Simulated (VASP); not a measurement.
A run of VASP 6.6.1 is set up as follows.

INCAR

```
SYSTEM = Cu3Pd
ALGO     = Fast           ! electronic algorithm
EDIFF    = 1E-6           ! SCF threshold, eV
ENCUT    = 520            ! plane-wave cutoff, eV
GGA      = PS             ! functional
ISIF     = 2              ! what is computed and relaxed
ISMEAR   = 0              ! smearing method
LASPH    = .TRUE.         ! aspherical terms in the spheres
LCHARG   = .FALSE.        ! write CHGCAR
LREAL    = .FALSE.        ! projectors in reciprocal space
LWAVE    = .FALSE.        ! write WAVECAR
NBANDS   = 30             ! bands
NELM     = 80             ! most SCF steps
PREC     = Accurate       ! precision mode
SIGMA    = 0.1            ! smearing width, eV
```

Contents of KPOINTS:

```
k-points
0
G
  12 12 12
  0 0 0
```

POSCAR

```
Cu3Pd
1.0
    3.6539118129      0.0000000000      0.0000000000
    0.0000000000      3.6539118129      0.0000000000
    0.0000000000      0.0000000000      3.6535845322
Cu Pd
3 1
Direct
    0.0000000000      0.5000000000      0.5000000000
    0.5000000000      0.0000000000      0.5000000000
    0.5000000000      0.5000000000      0.0000000000
    0.0000000000      0.0000000000      0.0000000000
```

Potentials or basis: VASP PAW PBE potentials, release 64 (Cu, Pd).

Launch:

```sh
$ cat potpaw_PBE.64/Cu/POTCAR potpaw_PBE.64/Pd/POTCAR > POTCAR
$ mpirun -np 1 vasp_std > vasp.out
```

Task: Estimate the pressure.

Result: 0.5 GPa.

Caveat: the PAW data sets were made with another functional, which shifts forces and pressure a little.

The PBEsol single point behind this (4 atoms in its input) took 8.2 min on one MPI rank of AMD EPYC 7R13. The host was shared, so the time is rough.
